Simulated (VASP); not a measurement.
# H on the Cu site in a supercell of Cu2O (Cuprite), part 5 of 11

Wanted: what H on the Cu site costs in Cu2O (Cuprite) and how the lattice relaxes round it. The start is a cell from a database of measured crystal structures.

VASP 6.6.1, plane waves and PAW; the level of theory is named at each step.

So far. Step 5 (Relaxing the atoms): The run ended after 3 ionic steps, 0.002 eV below its first step, once the forces on the free atoms met EDIFFG = -0.03. Step 5 (Relaxing the atoms): Energy at zero smearing: -6.75950 eV.

The database entry behind the starting cell differs from later determinations by our own check (0.1 to 0.3 % short, probably kX units), so it need not match the best structure at ambient conditions.

### 6. Reference Cu

This step: PBE; plane waves and PAW (Cu) (VASP 6.6.1).

System of this step: Cu. The structure is cubic, space group Fm-3m (No. 225). The conventional cell has a = 3.610 Å, b = 3.610 Å, c = 3.610 Å, α = 90.00°, β = 90.00°, γ = 90.00°. Cu has 12 Cu at 2.55 Å nearest.

The reference for Cu is its crystal, relaxed at the cutoff of the large cell.

File INCAR:

```
SYSTEM = Cu
PREC = Normal
ENCUT = 400
EDIFF = 1E-05
NELM = 120
ISMEAR = 1
SIGMA = 0.1
LREAL = Auto
ALGO = Fast
GGA = PE
NBANDS = 11
LORBIT = 11
LWAVE = .FALSE.
LCHARG = .FALSE.
KPAR = 4
IBRION = 2
NSW = 25
ISIF = 3
EDIFFG = -0.02
POTIM = 0.4
```

File POSCAR:

```
Cu
1.0
    0.0000000000      1.8050000000      1.8050000000
    1.8050000000      0.0000000000      1.8050000000
    1.8050000000      1.8050000000      0.0000000000
Cu
1
Direct
    0.0000000000      0.0000000000      0.0000000000
```

File KPOINTS:

```
Automatic mesh
0
Gamma
13 13 13
0 0 0
```

Potentials, in the order of the species: Cu (PBE family, release 64).

Run with:

```bash
> mpirun -np 4 vasp_std
```

The log of the run:

```text
[banner, memory and clock lines left out]
running    4 mpi-ranks, on    1 nodes
 distrk:  each k-point on    1 cores,    4 groups
 distr:  one band on    1 cores,    1 groups

 POSCAR found type information on POSCAR Cu
 POSCAR found :  1 types and       1 ions
 [... a notice as in an earlier step ...]

 LDA part: xc-table for (Slater+PW92), standard interpolation
 POSCAR, INCAR and KPOINTS ok, starting setup
 FFT: planning ... GRIDC
 FFT: planning ... GRID_SOFT
 FFT: planning ... GRID
 WAVECAR not read
 entering main loop
       N       E                     dE             d eps       ncg     rms          rms(c)
DAV:   1     0.346108461885E+02    0.34611E+02   -0.47121E+03  2004   0.138E+03
DAV:   2    -0.378493222643E+01   -0.38396E+02   -0.35499E+02  1890   0.181E+02
DAV:   3    -0.462878834638E+01   -0.84386E+00   -0.83967E+00  2085   0.338E+01
DAV:   4    -0.463412509072E+01   -0.53367E-02   -0.53362E-02  2067   0.233E+00
DAV:   5    -0.463417940955E+01   -0.54319E-04   -0.54319E-04  2097   0.239E-01    0.770E+00
RMM:   6    -0.407324654181E+01    0.56093E+00   -0.37975E+00  1854   0.390E+01    0.437E+00
RMM:   7    -0.374024692998E+01    0.33300E+00   -0.62294E-01  1854   0.156E+01    0.101E+00
RMM:   8    -0.372885929577E+01    0.11388E-01   -0.15278E-02  1865   0.130E+00    0.294E-01
RMM:   9    -0.372734459081E+01    0.15147E-02   -0.39696E-03  1878   0.126E+00    0.240E-02
RMM:  10    -0.372740811144E+01   -0.63521E-04   -0.56743E-04  1921   0.316E-01    0.128E-02
RMM:  11    -0.372741737362E+01   -0.92622E-05   -0.86274E-05  1767   0.112E-01
   1 F= -.37274174E+01 E0= -.37274048E+01  d E =-.372742E+01
 curvature:   0.00 expect dE= 0.000E+00 dE for cont linesearch  0.000E+00
 trial: gam= 0.00000 g(F)=  0.000E+00 g(S)=  0.606E-03 ort = 0.000E+00 (trialstep = 0.100E+01)
 search vector abs. value=  0.606E-03
 bond charge predicted
       N       E                     dE             d eps       ncg     rms          rms(c)
DAV:   1    -0.374513315918E+01   -0.17725E-01   -0.28930E-01  1907   0.120E+01    0.107E+00
RMM:   2    -0.373335339845E+01    0.11780E-01   -0.53124E-02  1859   0.446E+00    0.482E-01
RMM:   3    -0.372885963130E+01    0.44938E-02   -0.72452E-03  1860   0.169E+00    0.199E-01
RMM:   4    -0.372839299989E+01    0.46663E-03   -0.36637E-04  1857   0.225E-01    0.624E-02
RMM:   5    -0.372833132427E+01    0.61676E-04   -0.15571E-04  1836   0.259E-01    0.884E-03
RMM:   6    -0.372833626774E+01   -0.49435E-05   -0.27832E-05  1559   0.558E-02
   2 F= -.37283363E+01 E0= -.37283296E+01  d E =-.918894E-03
[...]
3 F= -.37282804E+01 E0= -.37282732E+01  d E =-.863009E-03
 curvature:  -0.09 expect dE=-0.287E-03 dE for cont linesearch -0.287E-03
 ZBRENT: interpolating
 opt :   0.9728  next Energy=    -3.728344 (dE=-0.927E-03)
 bond charge predicted
       N       E                     dE             d eps       ncg     rms          rms(c)
DAV:   1    -0.372839554246E+01   -0.11117E-03   -0.10972E-03  2157   0.735E-01    0.718E-02
RMM:   2    -0.372834188056E+01    0.53662E-04   -0.23888E-04  1846   0.300E-01    0.326E-02
RMM:   3    -0.372832099844E+01    0.20882E-04   -0.33990E-05  1525   0.116E-01    0.135E-02
RMM:   4    -0.372831901356E+01    0.19849E-05   -0.16104E-06  1213   0.155E-02
   4 F= -.37283190E+01 E0= -.37283122E+01  d E =-.901640E-03
 curvature:  -0.00 expect dE=-0.315E-09 dE for cont linesearch -0.315E-09
 trial: gam=-0.01443 g(F)=  0.582E-62 g(S)=  0.130E-06 ort = 0.887E-05 (trialstep = 0.995E+00)
 search vector abs. value=  0.128E-09
 reached required accuracy - stopping structural energy minimisation
```

Elapsed: 6.6 s, on 4 MPI ranks of AMD EPYC 7R43, shared host; peak memory 0.3 GiB; 23 s of CPU time.

OUTCAR, selected parts (step 6):

```text
   k-points           NKPTS =     84   k-points in BZ     NKDIM =     84   number of bands    NBANDS=     11

   ENCUT  =  400.0 eV  29.40 Ry    5.42 a.u.   4.16  4.16  4.16*2*pi/ulx,y,z

   NELECT =      11.0000    total number of electrons

 E-fermi :   7.7471

 k-point     1 :       0.0000    0.0000    0.0000
  band No.  band energies     occupation
    ...
      2       4.5184      2.00000
      3       4.5184      2.00000
      4       4.5184      2.00000
      5       5.3401      2.00000
      6       5.3401      2.00000
      7      30.1000      0.00000
      8      32.7089      0.00000
      9      32.7090      0.00000
     10      32.7090      0.00000
     11      35.1968      0.00000

  Total        0.0010595      0.0010595      0.0010595      0.0000000      0.0000000      0.0000000
  in kB        0.1431646      0.1431646      0.1431646      0.0000000      0.0000000      0.0000000
  external PRESSURE =       0.1431646 kB  Pullay stress =       0.0000000 kB

 POSITION                                       TOTAL-FORCE (eV/Angst)
 -----------------------------------------------------------------------------------
      0.00000      0.00000      0.00000        -0.000000     -0.000000     -0.000000
 -----------------------------------------------------------------------------------
    total drift:                               -0.000000     -0.000000     -0.000000

  FREE ENERGIE OF THE ION-ELECTRON SYSTEM (eV)
  ---------------------------------------------------
  free  energy   TOTEN  =        -3.7283190136 eV

  energy  without entropy=       -3.7282984940  energy(sigma->0) =       -3.72831217

[... 1 part as in an earlier step ...]

[... 15 further parts left out ...]
```

CONTCAR:

```
Cu
   1.00000000000000
    -0.0000000000000000    1.8099025359209608    1.8099025359209608
     1.8099025359209608    0.0000000000000000    1.8099025359209608
     1.8099025359209608    1.8099025359209608   -0.0000000000000000
  Cu
     1
Direct
     0.0000000000000000    0.0000000000000000    0.0000000000000000
```

This run has no spin polarisation. Its electron count is odd, so without a moment it is a metal by construction.

Step by step:

```csv
step,energy less that of the first step (eV),largest force (eV/Å),pressure (GPa),volume (Å³)
1,0.0000,0.0000,0.99,11.76
2,-0.0009,0.0000,-0.92,11.86
3,-0.0009,0.0000,2.24,11.85
4,-0.0009,0.0000,0.01,11.86
```

```csv
"conventional cell, symmetrised",before,after,change
a (Å),3.610,3.620,+0.3 %
b (Å),3.610,3.620,+0.3 %
c (Å),3.610,3.620,+0.3 %
volume (Å³/atom),11.76,11.86,+0.8 %
```

The relaxed structure:

```cif
data_structure
_symmetry_space_group_name_H-M 'P 1'
_symmetry_Int_Tables_number 1
_cell_length_a 2.5596
_cell_length_b 2.5596
_cell_length_c 2.5596
_cell_angle_alpha 60.000
_cell_angle_beta 60.000
_cell_angle_gamma 60.000
_cell_volume 11.86
loop_
_atom_site_label
_atom_site_type_symbol
_atom_site_fract_x
_atom_site_fract_y
_atom_site_fract_z
_atom_site_occupancy
Cu1 Cu 0.00000 0.00000 0.00000 1
```

Numbers from this step:

* electronic cycles: 25
* electrons: 11
* free energy (TOTEN): -3.728 eV
* Fermi energy: 7.747 eV
* labelled metallic, from the levels on this mesh: yes

The run ended after 4 ionic steps, 0.001 eV below its first step, once forces and stress met EDIFFG = -0.02.

Energy at zero smearing: -3.72831 eV.

### 7. Relaxing the atoms

This step: PBE, spin-polarised, with small moments to start from; plane waves and PAW (O) (VASP 6.6.1).

System of this step: O2. The cell holds 2 atoms: 2 O. Its edges and angles: a = 11.000 Å, b = 11.500 Å, c = 14.000 Å, α = 90.0°, β = 90.0°, γ = 90.0°. Vacuum lies along a, b and c.

O is not exchanged here; its energy serves the host's formation enthalpy.

File INCAR:

```
SYSTEM = O
PREC = Normal
ENCUT = 400
EDIFF = 1E-05
NELM = 120
ISMEAR = 0
SIGMA = 0.01
LREAL = Auto
ALGO = Fast
GGA = PE
NBANDS = 13
ISPIN = 2
MAGMOM = 1 1
LORBIT = 11
LWAVE = .FALSE.
LCHARG = .FALSE.
NCORE = 4
IBRION = 2
NSW = 20
ISIF = 2
EDIFFG = -0.03
POTIM = 0.4
MAXMIX = 40
ISYM = 0
```

File POSCAR:

```
O
1.0
   11.0000000000      0.0000000000      0.0000000000
    0.0000000000     11.5000000000      0.0000000000
    0.0000000000      0.0000000000     14.0000000000
O
2
Direct
    0.5000000000      0.5000000000      0.4567857100
    0.5000000000      0.5000000000      0.5432142900
```

File KPOINTS:

```
Automatic mesh
0
Gamma
1 1 1
0 0 0
```

The projector-augmented-wave data sets are O (PBE family, release 64).

Run with:

```bash
> mpirun -np 4 vasp_gam
```

The log of the run:

```text
[banner, memory and clock lines left out]
running    4 mpi-ranks, on    1 nodes
 distrk:  each k-point on    4 cores,    1 groups
 distr:  one band on    4 cores,    1 groups

 POSCAR found type information on POSCAR O
 POSCAR found :  1 types and       2 ions
 [... a notice as in an earlier step ...]

 LDA part: xc-table for (Slater+PW92), standard interpolation
 POSCAR, INCAR and KPOINTS ok, starting setup
 FFT: planning ... GRIDC
 FFT: planning ... GRID_SOFT
 FFT: planning ... GRID
 WAVECAR not read
 entering main loop
       N       E                     dE             d eps       ncg     rms          rms(c)
DAV:   1     0.137408471775E+03    0.13741E+03   -0.24176E+03    68   0.394E+02
DAV:   2     0.357061673099E+02   -0.10170E+03   -0.98431E+02    99   0.785E+01
DAV:   3    -0.612313484703E+01   -0.41829E+02   -0.41374E+02    80   0.804E+01
DAV:   4    -0.974656348182E+01   -0.36234E+01   -0.36229E+01    52   0.259E+01
DAV:   5    -0.979846142532E+01   -0.51898E-01   -0.51898E-01    88   0.301E+00    0.649E+00
RMM:   6    -0.947648802277E+01    0.32197E+00   -0.10810E+00    52   0.796E+00    0.309E+00
RMM:   7    -0.981791025783E+01   -0.34142E+00   -0.21004E-01    52   0.365E+00    0.156E+00
RMM:   8    -0.982326218950E+01   -0.53519E-02   -0.17657E-01    52   0.285E+00    0.411E-01
RMM:   9    -0.983618900232E+01   -0.12927E-01   -0.16816E-02    52   0.978E-01    0.243E-01
RMM:  10    -0.983833285467E+01   -0.21439E-02   -0.49691E-03    52   0.529E-01    0.819E-02
RMM:  11    -0.983850089668E+01   -0.16804E-03   -0.88366E-04    54   0.176E-01    0.308E-02
RMM:  12    -0.983867057502E+01   -0.16968E-03   -0.32882E-04    52   0.111E-01    0.238E-02
RMM:  13    -0.983881065198E+01   -0.14008E-03   -0.77039E-05    52   0.520E-02    0.858E-03
RMM:  14    -0.983885749607E+01   -0.46844E-04   -0.19157E-05    43   0.298E-02    0.533E-03
RMM:  15    -0.983898672633E+01   -0.12923E-03   -0.89833E-06    41   0.167E-02    0.312E-03
RMM:  16    -0.983905985572E+01   -0.73129E-04   -0.47039E-06    39   0.101E-02    0.238E-03
RMM:  17    -0.983912972639E+01   -0.69871E-04   -0.60529E-06    40   0.118E-02    0.219E-03
RMM:  18    -0.983917532464E+01   -0.45598E-04   -0.35991E-06    38   0.754E-03    0.120E-03
RMM:  19    -0.983918584509E+01   -0.10520E-04   -0.13049E-06    34   0.475E-03    0.760E-04
RMM:  20    -0.983919859995E+01   -0.12755E-04   -0.86341E-07    35   0.475E-03    0.462E-04
RMM:  21    -0.983921387338E+01   -0.15273E-04   -0.81762E-07    33   0.440E-03    0.508E-04
RMM:  22    -0.983922343124E+01   -0.95579E-05   -0.56227E-07    32   0.402E-03
   1 F= -.98392234E+01 E0= -.98392234E+01  d E =-.983922E+01  mag=     2.0000
 curvature:   0.00 expect dE= 0.000E+00 dE for cont linesearch  0.000E+00
 trial: gam= 0.00000 g(F)=  0.281E+00 g(S)=  0.000E+00 ort = 0.000E+00 (trialstep = 0.100E+01)
 search vector abs. value=  0.281E+00
 bond charge predicted
       N       E                     dE             d eps       ncg     rms          rms(c)
DAV:   1    -0.940287791354E+01    0.43634E+00   -0.66246E+01    72   0.605E+01    0.306E+00
RMM:   2    -0.938967654075E+01    0.13201E-01   -0.11054E+00    52   0.824E+00    0.903E-01
RMM:   3    -0.943796525481E+01   -0.48289E-01   -0.83079E-02    52   0.235E+00    0.400E-01
RMM:   4    -0.944704288519E+01   -0.90776E-02   -0.27465E-02    52   0.116E+00    0.289E-01
RMM:   5    -0.944895042809E+01   -0.19075E-02   -0.75325E-03    52   0.629E-01    0.437E-02
RMM:   6    -0.945033401904E+01   -0.13836E-02   -0.16261E-03    52   0.288E-01    0.300E-02
RMM:   7    -0.945085211237E+01   -0.51809E-03   -0.25673E-04    54   0.100E-01    0.272E-02
RMM:   8    -0.945099017571E+01   -0.13806E-03   -0.86543E-05    52   0.605E-02    0.445E-03
RMM:   9    -0.945111551767E+01   -0.12534E-03   -0.10723E-05    41   0.221E-02    0.461E-03
RMM:  10    -0.945118515786E+01   -0.69640E-04   -0.11359E-05    41   0.195E-02    0.301E-03
RMM:  11    -0.945121885264E+01   -0.33695E-04   -0.21653E-06    39   0.879E-03    0.133E-03
RMM:  12    -0.945123989145E+01   -0.21039E-04   -0.91460E-07    36   0.542E-03    0.839E-04
RMM:  13    -0.945124745117E+01   -0.75597E-05   -0.93222E-07    35   0.509E-03
   2 F= -.94512475E+01 E0= -.94512475E+01  d E =0.387976E+00  mag=     2.0000
[...]
3 F= -.98615979E+01 E0= -.98615979E+01  d E =-.223745E-01  mag=     2.0000
 curvature:  -0.12 expect dE=-0.399E-04 dE for cont linesearch -0.399E-04
 ZBRENT: interpolating
 opt :   0.1653  next Energy=    -9.861625 (dE=-0.224E-01)
 bond charge predicted
       N       E                     dE             d eps       ncg     rms          rms(c)
DAV:   1    -0.986163394577E+01   -0.39656E-04   -0.21738E-03    67   0.354E-01    0.155E-02
RMM:   2    -0.986163647971E+01   -0.25339E-05   -0.38447E-05    45   0.448E-02
   4 F= -.98616365E+01 E0= -.98616365E+01  d E =-.224130E-01  mag=     2.0000
 curvature:  -0.08 expect dE=-0.622E-06 dE for cont linesearch -0.622E-06
 trial: gam= 0.00000 g(F)=  0.752E-05 g(S)=  0.000E+00 ort =-0.145E-02 (trialstep = 0.833E+00)
 search vector abs. value=  0.752E-05
 reached required accuracy - stopping structural energy minimisation
```

Wall time 56 s (4 MPI ranks); peak memory 0.95 GiB; 3.7 min of CPU time.

Parts of OUTCAR (step 7):

```text
   k-points           NKPTS =      1   k-points in BZ     NKDIM =      1   number of bands    NBANDS=     13

   ENCUT  =  400.0 eV  29.40 Ry    5.42 a.u.  17.94 18.75 22.83*2*pi/ulx,y,z

   NELECT =      12.0000    total number of electrons

 E-fermi :  -6.8546

 spin component 1
 k-point     1 :       0.0000    0.0000    0.0000
  band No.  band energies     occupation
    ...
      3     -13.4197      1.00000
      4     -13.2688      1.00000
      5     -13.2672      1.00000
      6      -6.9574      1.00000
      7      -6.9556      1.00000
      8      -0.2972      0.00000
      9       0.3864      0.00000
     10       0.5573      0.00000
     11       0.8384      0.00000
     12       0.9253      0.00000
    ...

 spin component 2
 k-point     1 :       0.0000    0.0000    0.0000
  band No.  band energies     occupation
      1     -31.2926      1.00000
      2     -18.8619      1.00000
      3     -12.4922      1.00000
      4     -11.4244      1.00000
      5     -11.4235      1.00000
      6      -4.6824      0.00000
      7      -4.6814      0.00000
      8      -0.1882      0.00000
      9       0.5472      0.00000
     10       0.6140      0.00000
    ...

  Total       -1.5470428     -1.5099936     -1.1886237      0.0000024     -0.0000021     -0.0000000
  in kB       -1.3995691     -1.3660517     -1.0753168      0.0000021     -0.0000019     -0.0000000
  external PRESSURE =      -1.2803125 kB  Pullay stress =       0.0000000 kB

 POSITION                                       TOTAL-FORCE (eV/Angst)
 -----------------------------------------------------------------------------------
      5.50000      5.75000      6.38282         0.000001     -0.000000      0.009873
      5.50000      5.75000      7.61718        -0.000001      0.000000     -0.009873
 -----------------------------------------------------------------------------------
    total drift:                               -0.000012      0.000013      0.000154

  FREE ENERGIE OF THE ION-ELECTRON SYSTEM (eV)
  ---------------------------------------------------
  free  energy   TOTEN  =        -9.8616364797 eV

  energy  without entropy=       -9.8616364797  energy(sigma->0) =       -9.86163648

 magnetization (x)
# of ion       s       p       d       tot
------------------------------------------
    1        0.010   0.805   0.000   0.815
    2        0.010   0.805   0.000   0.815
--------------------------------------------------
tot          0.020   1.609   0.000   1.629

[... 2 parts as in an earlier step ...]

[... 6 further parts left out ...]
```

CONTCAR:

```
O
   1.00000000000000
    11.0000000000000000    0.0000000000000000    0.0000000000000000
     0.0000000000000000   11.5000000000000000    0.0000000000000000
     0.0000000000000000    0.0000000000000000   14.0000000000000000
  O
     2
Direct
     0.5000000036617048    0.4999999988003493    0.4559160269042188
     0.4999999963382951    0.5000000011996506    0.5440839730957812
```

Step by step:

```csv
step,energy less that of the first step (eV),largest force (eV/Å)
1,0.0000,1.9082
2,0.3880,5.7787
3,-0.0224,0.0648
4,-0.0224,0.0099
```

The atoms that moved most (Å):

```csv
atom,dx,dy,dz,length
O1,0.000,0.000,-0.012,0.012
O2,0.000,0.000,0.012,0.012
```

Final coordinates:

```cif
data_structure
_symmetry_space_group_name_H-M 'P 1'
_symmetry_Int_Tables_number 1
_cell_length_a 11.0000
_cell_length_b 11.5000
_cell_length_c 14.0000
_cell_angle_alpha 90.000
_cell_angle_beta 90.000
_cell_angle_gamma 90.000
_cell_volume 1771.00
loop_
_atom_site_label
_atom_site_type_symbol
_atom_site_fract_x
_atom_site_fract_y
_atom_site_fract_z
_atom_site_occupancy
O1 O 0.50000 0.50000 0.45592 1
O2 O 0.50000 0.50000 0.54408 1
```

This step gave:

```yaml
electronic_cycles: 48
electrons: 12
free_energy_toten: -9.862 eV
moment_of_the_cell_from_the_last_line_of_the_log: 2 μB
gap_between_the_highest_filled_and_lowest_empty_level: 2.273 eV
```

Spin moment in the PAW sphere by atom:

```csv
atom,spin moment in the PAW sphere (μB)
O1,0.815
O2,0.815
```

The run ended after 4 ionic steps, 0.022 eV below its first step, once the forces on the free atoms met EDIFFG = -0.03.

Energy at zero smearing: -9.86164 eV.

(Part 5 of 11 ends here.)

[Lines on the potential files, build, host, timing and source positions are cut from VASP's logs without a mark.]

[Logs are printed without paths, hosts, clocks, repeated set-up lines and the standing remarks that a program may print on its own settings, such as how far it seeks lower states.]

[Hosts, paths, dates, database ids (printed as entryN), source tags and the programs' standing remarks are cut or masked in the printed files.]

[In band tables of VASP the shares of atoms and orbitals are scaled to a sum of 1 inside the atoms' spheres.]

[Runs that stopped without an error message from VASP are left out.]
